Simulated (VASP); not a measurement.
# KCaCl3 (Cmmm) in VASP: a series of runs, part 2 of 2

VASP 6.6.1.

## 4. Single point, PBEsol (strain +0.0350 x Voigt [0, 0, 0, 0, 0, 1])

INCAR reads:

```
PREC = Accurate ; ENCUT = 520
EDIFF = 1E-6 ; ISMEAR = 0
SIGMA = 0.05 ; LREAL = False
LASPH = True ; NELM = 60
ALGO = Normal ; ISIF = 2
LWAVE = False ; LCHARG = True
GGA = PS ; LELF = True
LVHAR = True ; NBANDS = 28
```

KPOINTS reads:

```
regular mesh
0
Gamma
  4 4 4
```

POSCAR reads:

```
KCaCl3
1.0
    5.3057653136      0.0928508930      0.0000000000
    0.0928508930      5.3057653136      0.0000000000
    0.0000000000      0.0000000000      5.3057653136
K Ca Cl
1 1 3
Direct
    0.0000000000      0.0000000000      0.0000000000
    0.5000000000      0.5000000000      0.5000000000
    0.0000000000      0.5000000000      0.5000000000
    0.5000000000      0.0000000000      0.5000000000
    0.5000000000      0.5000000000      0.0000000000
```

Potentials or basis: VASP PAW PBE potentials, release 64 (K_sv, Ca_sv, Cl).

Run with:

```console
$ cat potpaw_PBE.64/K_sv/POTCAR potpaw_PBE.64/Ca_sv/POTCAR potpaw_PBE.64/Cl/POTCAR > POTCAR
$ mpirun -np 1 vasp_std > vasp.out
```

OUTCAR:

```text
PREC = Accurate
   ENCUT = 520
   EDIFF = 1E-6
   ISMEAR = 0
   LREAL = False
   LASPH = True
   NELM = 60
   ISIF = 2
   GGA = PS

 ion  position               nearest neighbor table
   1  0.000  0.000  0.000-
   2  0.500  0.500  0.500-   5 2.65   5 2.65   3 2.65   4 2.65   4 2.65   3 2.65
   3  0.000  0.500  0.500-   2 2.65   2 2.65
   4  0.500  0.000  0.500-   2 2.65   2 2.65
   5  0.500  0.500  0.000-   2 2.65   2 2.65

  LATTYP: Found a base centered orthorhombic cell.
 ALAT       =     7.3721742731
 B/A-ratio  =     1.0356234097
 C/A-ratio  =     0.7197015585

  Lattice vectors:

 A1 = (  -0.0928508930,  -5.3057653136,   0.0000000000)
 A2 = (   5.3057653136,   0.0928508930,   0.0000000000)
 A3 = (   0.0000000000,   0.0000000000,   5.3057653136)

Analysis of symmetry for initial positions (statically):
=====================================================================
 Subroutine PRICEL returns:
 Original cell was already a primitive cell.

 Routine SETGRP: Setting up the symmetry group for a
 base centered orthorhombic supercell.

[... 167 lines left out ...]

 E-fermi :  -0.5621     XC(G=0):  -7.9229

 val. band max:       -0.9160085593   @ k =   0.5000   0.5000   0.5000
 cond. band min:       3.8066697478   @ k =   0.0000   0.0000   0.0000
 fundamental gap:      4.7226783071
 Fermi energy:        -0.5620803916

 k-point     1 :       0.0000    0.0000    0.0000
  band No.  band energies     occupation
      1     -38.6365      2.00000
      2     -29.0505      2.00000
      3     -19.8119      2.00000
      4     -19.8079      2.00000
      5     -19.8031      2.00000
      6     -13.8790      2.00000
[... 640 lines left out ...]
     27       6.8086      0.00000
     28       8.8897      0.00000

------------------------ aborting loop because EDIFF is reached ----------------------------------------

  FORCE on cell =-STRESS in cart. coord.  units (eV):
  Direction    XX          YY          ZZ          XY          YZ          ZX
  --------------------------------------------------------------------------------------
  -------------------------------------------------------------------------------------
  Total        0.0627171      0.0627171      0.0650712     -0.2489352      0.0000000      0.0000000
  in kB        0.6729539      0.6729539      0.6982137     -2.6710737      0.0000000      0.0000000
  external PRESSURE =       0.6813738 kB  Pullay stress =       0.0000000 kB

 VOLUME and BASIS-vectors are now :
 -----------------------------------------------------------------------------
  energy-cutoff  :      520.00
  volume of cell :      149.32
      direct lattice vectors                 reciprocal lattice vectors
     5.305765314  0.092850893  0.000000000     0.188531962 -0.003299309  0.000000000
     0.092850893  5.305765314  0.000000000    -0.003299309  0.188531962  0.000000000
     0.000000000  0.000000000  5.305765314     0.000000000  0.000000000  0.188474224

 POSITION                                       TOTAL-FORCE (eV/Angst)
 -----------------------------------------------------------------------------------
      0.00000      0.00000      0.00000        -0.000000      0.000000      0.000000
      2.69931      2.69931      2.65288         0.000000      0.000000      0.000000
      0.04643      2.65288      2.65288        -0.000000     -0.000000      0.000000
      2.65288      0.04643      2.65288        -0.000000     -0.000000      0.000000
      2.69931      2.69931      0.00000         0.000000     -0.000000      0.000000
 -----------------------------------------------------------------------------------
    total drift:                                0.000000      0.000000     -0.000000

  FREE ENERGIE OF THE ION-ELECTRON SYSTEM (eV)
  ---------------------------------------------------
  free  energy   TOTEN  =       -20.2250049690 eV

  energy  without entropy=      -20.2250049690  energy(sigma->0) =      -20.22500497
```

Run time: 68 s. Hardware: 1 thread of Intel Xeon Platinum 8488C (Sapphire Rapids), shared host; peak memory 0.28 GiB.

What came out:

* Free energy: -20.2250 eV
* Pressure: 0.1 GPa
* Band gap on the k mesh: 4.72 eV (least direct gap 4.95 eV)

Levels at points of the mesh, in eV from the valence-band top:
```csv
k point,band 16,band 17,band 18,band 19,band 20,band 21,band 22,band 23,band 24,band 25
"(0.00, 0.00, 0.00)",-0.57,-0.55,-0.33,-0.30,-0.23,4.72,5.53,5.55,5.57,6.98
"(0.50, 0.00, 0.00)",-0.94,-0.94,-0.73,-0.40,-0.40,5.73,6.61,6.64,6.76,6.78
"(0.50, 0.50, 0.00)",-0.99,-0.93,-0.93,-0.90,-0.01,6.78,6.87,7.24,7.33,7.86
"(0.00, 0.00, 0.50)",-0.96,-0.93,-0.73,-0.50,-0.30,5.71,6.62,6.68,6.76,6.76
"(0.50, 0.00, 0.50)",-0.97,-0.96,-0.91,-0.91,-0.03,6.81,6.82,7.25,7.34,7.85
"(0.50, 0.50, 0.50)",-1.48,-1.48,-0.02,-0.01,0.00,6.30,7.27,7.35,7.42,7.68
```

Caveat: the cell differs from its parent crystal (strain +0.0350 x Voigt [0, 0, 0, 0, 0, 1]); the PAW data sets were made with another functional, which shifts forces and pressure a little.

## 5. Single point, PBEsol (strain +0.0250 x Voigt [0, 0, 0, 0, 0, 1])

INCAR reads:

```
SYSTEM = KCaCl3
PREC = Accurate
ENCUT = 520
EDIFF = 1E-6
ISMEAR = 0
SIGMA = 0.05
LREAL = .FALSE.
LASPH = .TRUE.
NELM = 80
ALGO = Normal
ISIF = 2
LWAVE = .FALSE.
LCHARG = .FALSE.
GGA = PS
NBANDS = 28
```

KPOINTS reads:

```
regular mesh
0
G
  4 4 4
  0 0 0
```

Changes to POSCAR since step 4:

```diff
@@ -2,4 +2,4 @@
 1.0
-    5.3057653136      0.0928508930      0.0000000000
-    0.0928508930      5.3057653136      0.0000000000
+    5.3057653136      0.0663220664      0.0000000000
+    0.0663220664      5.3057653136      0.0000000000
     0.0000000000      0.0000000000      5.3057653136
```

Run with:

```console
$ cat potpaw_PBE.64/K_sv/POTCAR potpaw_PBE.64/Ca_sv/POTCAR potpaw_PBE.64/Cl/POTCAR > POTCAR
$ mpirun -np 1 vasp_std > vasp.out
```

Run time: 66 s. Hardware: 1 thread of Intel Xeon Platinum 8488C (Sapphire Rapids), shared host; peak memory 0.28 GiB.

Results (log left out):

```
Free energy            : -20.2271 eV
Pressure               : 0.1 GPa
Band gap on the k mesh : 4.73 eV (least direct gap 4.98 eV)
```

Stress tensor (GPa, compression positive):
```
 0.07 -0.19  0.00
-0.19  0.07  0.00
 0.00  0.00  0.07
```

Levels at points of the mesh, in eV from the valence-band top:
```
           k point  band 17  band 18  band 19  band 20  band 21  band 22  band 23  band 24
(0.00, 0.00, 0.00)    -0.55    -0.32    -0.29    -0.25     4.73     5.54     5.56     5.57
(0.50, 0.00, 0.00)    -0.93    -0.73    -0.40    -0.40     5.73     6.62     6.65     6.77
(0.50, 0.50, 0.00)    -0.93    -0.91    -0.89    -0.01     6.80     6.86     7.25     7.34
(0.00, 0.00, 0.50)    -0.92    -0.72    -0.46    -0.32     5.73     6.62     6.68     6.77
(0.50, 0.00, 0.50)    -0.96    -0.90    -0.90    -0.02     6.83     6.83     7.26     7.34
(0.50, 0.50, 0.50)    -1.48    -0.01     0.00     0.00     6.31     7.29     7.35     7.40
```

Caveat: the cell differs from its parent crystal (strain +0.0250 x Voigt [0, 0, 0, 0, 0, 1]); the PAW data sets were made with another functional, which shifts forces and pressure a little. A k mesh can miss the band edges.

## 6. The runs side by side

```tsv
cell	gap on the mesh (eV)	pressure (GPa)
a = 5.307, b = 5.307, c = 5.306 Å, angles 90.0, 90.0, 92.3°, 5 atoms	4.72	0.1
a = 5.306 Å, angles 90.0, 90.0, 88.3°, 5 atoms	4.73	0.1
a = 5.307, b = 5.307, c = 5.306 Å, angles 90.0, 90.0, 88.0°, 5 atoms	4.72	0.1
a = 5.306 Å, angles 90.0, 90.0, 88.6°, 5 atoms	4.73	0.1
```

Alike in all rows: task single point; level PBEsol; potentials or basis VASP PAW PBE potentials, release 64 (K_sv, Ca_sv, Cl); no spin polarisation; k mesh 4 × 4 × 4; cutoff (eV) 520; smearing gaussian 0.05 eV.

Caveats: the PAW data sets were made with another functional, which shifts forces and pressure a little.

Total energies depend on the potentials used, so only differences within one code and one set of settings carry meaning.
